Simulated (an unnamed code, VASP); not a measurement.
# Ag2Au3: VASP beside the unnamed code, part 2 of 2

One calculation is typed for both programs; each brings its own data sets and cutoff. How far apart do they land?  The structure shown is the end of the VASP relaxation below.

VASP 6.6.1 and the unnamed code.

So far: The structure; VASP: relaxation, PBEsol.

### Step 3. The unnamed code: single point, PBEsol

Level of this step: the unnamed code beside VASP: Kohn-Sham DFT, plane waves, PBEsol (unnamed code).

The unnamed code runs on its default PAW (the set named soft_2) files.

The same cell, functional, mesh and smearing now go to the unnamed code, which takes its cutoff from its data sets.

File input.yaml:

```yaml
crystal:
  lattice:
    - [2.9351666, 0.0, 0.0]
    - [-1.4675833, 2.54192884, 0.0]
    - [0.0, 0.0, 24.3938101]
  atoms:
    - { symbol: Au, position: [0.66666667, 0.33333334, 0.30745505] }
    - { symbol: Au, position: [0.66666667, 0.33333334, 0.49760245] }
    - { symbol: Au, position: [0.66666667, 0.33333334, 0.68587725] }
    - { symbol: Ag, position: [0.0, 0.0, 0.40372752] }
    - { symbol: Ag, position: [0.0, 0.0, 0.59143117] }
hamiltonian:
  xc: pbesol
  pseudopotentials: { kind: paw }
kpoints:
  mp_grid: { grid: [8, 8, 1] }
scf:
  occupations: { method: methfessel_paxton, width: 0.05 }
  n_extra_bands: 5
efield:
  axis: 3
  dipole_correction: true
  ramp_width: 0.04
output:
  forces: true
  eigenvalues: true
```

On the command line:

```sh
dft run input.yaml --threads 2 --pin off --max-ram 4608MiB --backend cpu --events-out ev --progress --plain --runs-dir out
```

Numbers of over 12 decimals in the logs are rounded to 6 here.

The log of the run:

```text
scf.n_extra_bands = 5 over 48 filled bands (N_el = 95.0): the run solves 53 bands
Engine: dft, x86_64-unknown-linux-gnu
Pseudopotentials: kind: paw
Pseudopotential: Au, paw, valence charge 19, recommended cutoff 420 eV (normal), Au.paw
Pseudopotential: Ag, paw, valence charge 19, recommended cutoff 420 eV (normal), Ag.paw
Functional definition: PBEsol
  exchange = pbesol_x
  correlation = pbesol_c
Crystal: 5 atoms, lattice volume = 182.002 Å³
Basis set: ecut = 420 eV, 3489 PW (Γ), exchange–correlation on 40×40×360 points (8 copies of the dense FFT grid, shifted against one another)
Bands: 53, of which v1, the nominal top of the filled ones, is band 48 counted from 1 (47 counted from 0)
Symmetry: 6 space group operations
Space group: P3m1 (ITA 156), of the structure as read, at distance tolerance 5.7e-5 Å
k-points: 10 of 64 (time reversal used)
Non-local potential: Au, projectors of the file, l = 0: 3, l = 1: 2, l = 2: 2, l = 3: 1
Non-local potential: Ag, projectors of the file, l = 0: 3, l = 1: 2, l = 2: 2, l = 3: 1
PAW form: soft (Blöchl's): semilocal exchange-correlation on the pseudo side does not see the compensation charge
PAW frozen core: Au, regenerated for the run's functional, and the local potential with it (the file was generated under x = pbe(κ = 0.804, μ = 0.219515), c = pbe(β = 0.066725))
PAW frozen core: Ag, regenerated for the run's functional, and the local potential with it (the file was generated under x = pbe(κ = 0.804, μ = 0.219515), c = pbe(β = 0.066725))
PAW one-centre angular grid: Au, 590 points (default); XC on 64 Gauss nodes
PAW one-centre angular grid: Ag, 590 points (default); XC on 64 Gauss nodes
Initial density: superposition of atomic densities (neutral atoms: chi_scale 0, normalization atom), corrected by the library's trained network
Initial wavefunctions: pseudopotential atomic-orbital guess
Functional: x = pbesol(κ = 0.804, μ = 0.123457), c = pbesol(β = 0.046)
SCF iter   1: F=—  HF=-54064.925475 eV  |F-HF|=—  |Δ(HF+E_count)|=         —  Δρ=6.10e-3  dr2=1.07e-1  ethr=1.77e-3  p=0.001 e·Å  D=1.35e-3 V/Å  ΔV_dip=-0.03 eV  dr2_dipole=5.27e-3  V_vac-E_F(+/−)=4.65/4.68 eV  ⟨swp⟩=6.8  Hψ=2114  notcnv=0
efield: sawtooth ramp at fractional position 0.9767 (placed from the atoms, in the widest stretch of the axis that holds none; the zero of the levels goes with the place), width 0.0400; the density the first Hamiltonian is built on has a dipole p = 0.001 e·Å; the dipole correction subtracts the counter field D = 1.35e-3 V/Å, which shifts the + side's vacuum level by -0.03 eV against the − side's; the planar-averaged density in the ramp window peaks in size at 2.8e-5 e/Å³
preconditioner: auto → LDOS  [metal: Δε(μ)=0.026 eV  Ē_g=7.411 eV  σ=0.050 eV  W_gap=0.42  n_scr=18 (ndim 8)  ℏωp=20.4 eV  f_vac=0.488  D(μ)=8.10/eV (n_scr^D=88)  β→1.0]
SCF iter   2: F=—  HF=-54064.928915 eV  |F-HF|=—  |Δ(HF+E_count)|=   3.44e-3  S|Δr|=    0.00e0  Δρ=6.72e-3  dr2=1.52e-1  ethr=1.12e-4  p=0.002 e·Å  D=1.84e-3 V/Å  ΔV_dip=-0.04 eV  dr2_dipole=3.10e-3  V_vac-E_F(+/−)=5.15/5.20 eV  ⟨swp⟩=2.7  Hψ=1131  notcnv=0  defer=9
SCF iter   3: F=—  HF=-54064.912062 eV  |F-HF|=—  |Δ(HF+E_count)|=   1.69e-2  S|Δr|=    0.00e0  Δρ=1.13e-3  dr2=1.24e-2  ethr=1.12e-4  p=0.002 e·Å  D=1.59e-3 V/Å  ΔV_dip=-0.04 eV  dr2_dipole=3.27e-3  V_vac-E_F(+/−)=4.93/4.97 eV  ⟨swp⟩=2.0  Hψ=831  notcnv=0  defer=9
SCF iter   4: F=—  HF=-54064.911377 eV  |F-HF|=—  |Δ(HF+E_count)|=   6.84e-4  S|Δr|=    0.00e0  Δρ=6.48e-4  dr2=4.14e-3  ethr=1.31e-5  p=0.001 e·Å  D=1.45e-3 V/Å  ΔV_dip=-0.04 eV  dr2_dipole=2.12e-3  V_vac-E_F(+/−)=4.98/5.02 eV  ⟨swp⟩=2.0  Hψ=761  notcnv=0  defer=9
SCF iter   5: F=—  HF=-54064.911221 eV  |F-HF|=—  |Δ(HF+E_count)|=   1.56e-4  S|Δr|=    0.00e0  Δρ=3.52e-4  dr2=2.28e-3  ethr=4.36e-6  p=0.001 e·Å  D=1.40e-3 V/Å  ΔV_dip=-0.03 eV  dr2_dipole=1.30e-3  V_vac-E_F(+/−)=5.01/5.04 eV  ⟨swp⟩=2.3  Hψ=791  notcnv=0  defer=9
SCF iter   6: F=—  HF=-54064.911155 eV  |F-HF|=—  |Δ(HF+E_count)|=   6.60e-5  S|Δr|=    0.00e0  Δρ=2.47e-4  dr2=1.07e-3  ethr=2.40e-6  p=0.001 e·Å  D=1.24e-3 V/Å  ΔV_dip=-0.03 eV  dr2_dipole=5.12e-4  V_vac-E_F(+/−)=5.02/5.05 eV  ⟨swp⟩=1.5  Hψ=530  notcnv=0  defer=9
SCF iter   7: F=—  HF=-54064.911121 eV  |F-HF|=—  |Δ(HF+E_count)|=   3.36e-5  S|Δr|=    0.00e0  Δρ=1.82e-4  dr2=3.28e-4  ethr=1.13e-6  p=0.001 e·Å  D=1.14e-3 V/Å  ΔV_dip=-0.03 eV  dr2_dipole=1.75e-4  V_vac-E_F(+/−)=5.01/5.04 eV  ⟨swp⟩=1.7  Hψ=545  notcnv=0  defer=9
SCF iter   8: F=—  HF=-54064.911152 eV  |F-HF|=—  |Δ(HF+E_count)|=   3.06e-5  S|Δr|=    0.00e0  Δρ=1.49e-4  dr2=1.23e-4  ethr=3.45e-7  p=0.001 e·Å  D=1.02e-3 V/Å  ΔV_dip=-0.02 eV  dr2_dipole=1.04e-5  V_vac-E_F(+/−)=5.03/5.05 eV  ⟨swp⟩=2.0  Hψ=676  notcnv=0  defer=9
SCF iter   9: F=—  HF=-54064.911119 eV  |F-HF|=—  |Δ(HF+E_count)|=   3.26e-5  S|Δr|=    0.00e0  Δρ=4.86e-5  dr2=1.95e-5  ethr=1.30e-7  p=0.001 e·Å  D=9.88e-4 V/Å  ΔV_dip=-0.02 eV  dr2_dipole=2.90e-6  V_vac-E_F(+/−)=5.02/5.05 eV  ⟨swp⟩=1.9  Hψ=633  notcnv=0  defer=9
SCF iter  10: F=—  HF=-54064.911142 eV  |F-HF|=—  |Δ(HF+E_count)|=   2.30e-5  S|Δr|=    0.00e0  Δρ=2.40e-5  dr2=5.26e-6  ethr=2.05e-8  p=0.001 e·Å  D=9.59e-4 V/Å  ΔV_dip=-0.02 eV  dr2_dipole=5.08e-7  V_vac-E_F(+/−)=5.02/5.04 eV  ⟨swp⟩=1.8  Hψ=643  notcnv=0  defer=9
SCF iter  11: F=—  HF=-54064.911142 eV  |F-HF|=—  |Δ(HF+E_count)|=   5.45e-8  S|Δr|=    0.00e0  Δρ=1.58e-5  dr2=2.79e-6  ethr=5.54e-9  p=0.001 e·Å  D=9.43e-4 V/Å  ΔV_dip=-0.02 eV  dr2_dipole=7.16e-7  V_vac-E_F(+/−)=5.02/5.04 eV  ⟨swp⟩=2.1  Hψ=701  notcnv=0  defer=9
SCF iter  12: F=—  HF=-54064.911142 eV  |F-HF|=—  |Δ(HF+E_count)|=   2.67e-7  S|Δr|=    0.00e0  Δρ=1.21e-5  dr2=1.41e-6  ethr=2.94e-9  p=0.001 e·Å  D=9.21e-4 V/Å  ΔV_dip=-0.02 eV  dr2_dipole=1.42e-7  V_vac-E_F(+/−)=5.02/5.04 eV  ⟨swp⟩=1.4  Hψ=549  notcnv=0  defer=9
SCF iter  13: F=—  HF=-54064.911142 eV  |F-HF|=—  |Δ(HF+E_count)|=   1.65e-8  S|Δr|=    0.00e0  Δρ=6.06e-6  dr2=4.84e-7  ethr=1.48e-9  p=0.001 e·Å  D=8.97e-4 V/Å  ΔV_dip=-0.02 eV  dr2_dipole=1.32e-8  V_vac-E_F(+/−)=5.02/5.04 eV  ⟨swp⟩=1.9  Hψ=559  notcnv=0  defer=9
SCF iter  14: F=—  HF=-54064.911142 eV  |F-HF|=—  |Δ(HF+E_count)|=   9.13e-9  S|Δr|=    0.00e0  Δρ=5.45e-6  dr2=1.31e-7  ethr=5.10e-10  p=0.001 e·Å  D=8.85e-4 V/Å  ΔV_dip=-0.02 eV  dr2_dipole=6.74e-11  V_vac-E_F(+/−)=5.02/5.04 eV  ⟨swp⟩=2.1  Hψ=743  notcnv=0  defer=9
SCF iter  15: F=-54064.911142 eV  HF=-54064.911142 eV  |F-HF|=5.18e-9  |Δ(HF+E_count)|=   1.50e-8  S|Δr|=    0.00e0  Δρ=2.31e-6  dr2=3.38e-8  ethr=1.05e-10  p=0.001 e·Å  D=8.83e-4 V/Å  ΔV_dip=-0.02 eV  dr2_dipole=1.92e-9  V_vac-E_F(+/−)=5.02/5.04 eV  ⟨swp⟩=9.7  Hψ=2200  notcnv=0
SCF 1 converged in 15 iterations: F = -54064.911142 eV  dr2 = 3.38e-8
  greatest PAW one-centre occupation: 1.001 electrons in one spin orbital (limit 2), on the Au atom at site 1 (counted from 0), in its partial waves of l = 0
SCF converged after 15 iterations
Stability not checked: this state was not tested for a lower state beside it, because cold or Methfessel-Paxton smearing, or corrected tetrahedra, fill the levels in a way that the test cannot read (fill_not_monotonic; see scf.lower_state_search)
Free energy (F): -54064.911142 eV
Harris-Foulkes:  -54064.911142 eV  (|F-HF|=5.18e-9)
Internal energy: -54064.907019 eV  (E = F + TS)
E sigma→0 (E₀):  -54064.910111 eV
Entropy (-TS):   -0.004123 eV (-0.825 meV/atom)
Fermi energy:    6.306604 eV
Dipole field:    D = 0.000945 V/Å  (p = 0.000950 e·Å, saw-weighted, corrected)
Work function:   Φ+ = 5.0161 eV   Φ− = 5.0392 eV
Levels:          The Fermi level and band energies are counted from a zero that moves with the ramp; work functions are not
--- Per-component energies (eV) ---
  E_band       = -2309.631230
  E_kinetic    = 2865.638640
  E_local      = -136779.126711  (includes V_loc(G=0)·N_el)
  E_nonlocal   = 398.910026
  E_hartree    = 67204.236137
  E_xc         = -1043.975544
  E_vxc        = -1288.268888  (∫ρ·V_xc dr)
  E_paw        = -36367.294453  (= ΣΔE_a)
  E_vpaw       = -1915.295344  (= ΣTr[D̂ρ^β])
  E_aug_tail   = 0.004793  (compensation charges beyond the density's cutoff)
  E_efield     = 0.000000  (sawtooth field / dipole correction)
  E_vefield    = -0.001209  (∫n·V_field dr)
  E_ewald      = 49655.126177
  E_core_change = 1.573915  (= ΣΔE_core)
  E_smearing   = -0.004123  (= −TS)
  E_closure    = 0.000000  (closes the sum)
  Σ components = -54064.911142   (vs F -54064.911142, Δ=0.00e0)
--- Forces (eV/Å), atoms counted from 1 ---
  atom   1  Au     0.00000000    -0.00000000     0.16468320
  atom   2  Au     0.00000000     0.00000000    -0.00742193
  atom   3  Au     0.00000000    -0.00000000    -0.01587525
  atom   4  Ag    -0.00000000     0.00000000    -0.15021565
  atom   5  Ag    -0.00000000     0.00000000     0.00883595
  max |Σ_I F_I| component: 6.33e-6 eV/Å
--- Band table (eV; the first three rows and the last of 10) ---
  k-point 0: bands = [... 44 lower, 3.6924, 3.7980, 3.7980, 3.8383, 3.8383, 5.5148, 6.4870, 10.8135, ... 1 higher]
  k-point 1: bands = [... 44 lower, 3.4529, 3.6356, 3.7847, 3.8776, 4.5740, 6.2861, 7.5264, 11.0920, ... 1 higher]
  k-point 2: bands = [... 44 lower, 3.5103, 3.7745, 3.8003, 3.9489, 5.6620, 7.6408, 9.5446, 11.9067, ... 1 higher]
  k-point 9: bands = [... 44 lower, 3.9148, 7.8847, 8.3967, 8.6822, 9.4703, 9.4807, 10.1265, 10.7146, ... 1 higher]
```

The job ended after 8.4 s (2 threads of AMD EPYC 7R43, shared host; peak memory 0.46 GiB).

### Step 4. Side by side

Known differences besides the PAW data sets themselves: the data sets hold 95 valence electrons in the unnamed code (default PAW (the set named soft_2) files) and 55 in VASP; the cutoff is 420 eV in the unnamed code and 300 eV in VASP (PREC = Normal); the unnamed code makes its cores anew for this functional, VASP keeps those of its PBE data sets; VASP leaves aspherical gradient terms in its spheres out (LASPH is not set), the unnamed code keeps them. Total energies have different zeros and are not compared.

Forces (eV/Å; atoms numbered as in POSCAR):

```csv
atom,"unnamed code x, y, z","VASP x, y, z"
Au1,"0.000, 0.000, 0.165","0.000, 0.000, 0.170"
Au2,"0.000, 0.000, -0.007","0.000, 0.000, 0.001"
Au3,"0.000, 0.000, -0.016","0.000, 0.000, -0.020"
Ag4,"0.000, 0.000, -0.150","0.000, 0.000, -0.158"
Ag5,"0.000, 0.000, 0.009","0.000, 0.000, 0.007"
```

The forces differ by 3.4 meV/Å r.m.s., which is 5.6 % of the r.m.s. force of 0.06 eV/Å (both taken over all components, held atoms included).

### Step 5. Summary of results

* r.m.s. force difference (single point, PBEsol): 3.4 meV/Å

In words: The r.m.s. force difference is 3.4 meV/Å (single point, PBEsol), within the 12 meV/Å picked in this series as the mark of a large difference. How closely two codes agree says nothing of how well the functional describes the real material.

[Lines on the potential files, build, host, timing and source positions are cut from VASP's logs without a mark.]

[Logs are printed without paths, hosts, clocks, repeated set-up lines and the standing remarks that a program may print on its own settings, such as how far it seeks lower states.]

[Hosts, paths, dates, database ids (printed as entryN), source tags and the programs' standing remarks are cut or masked in the printed files.]
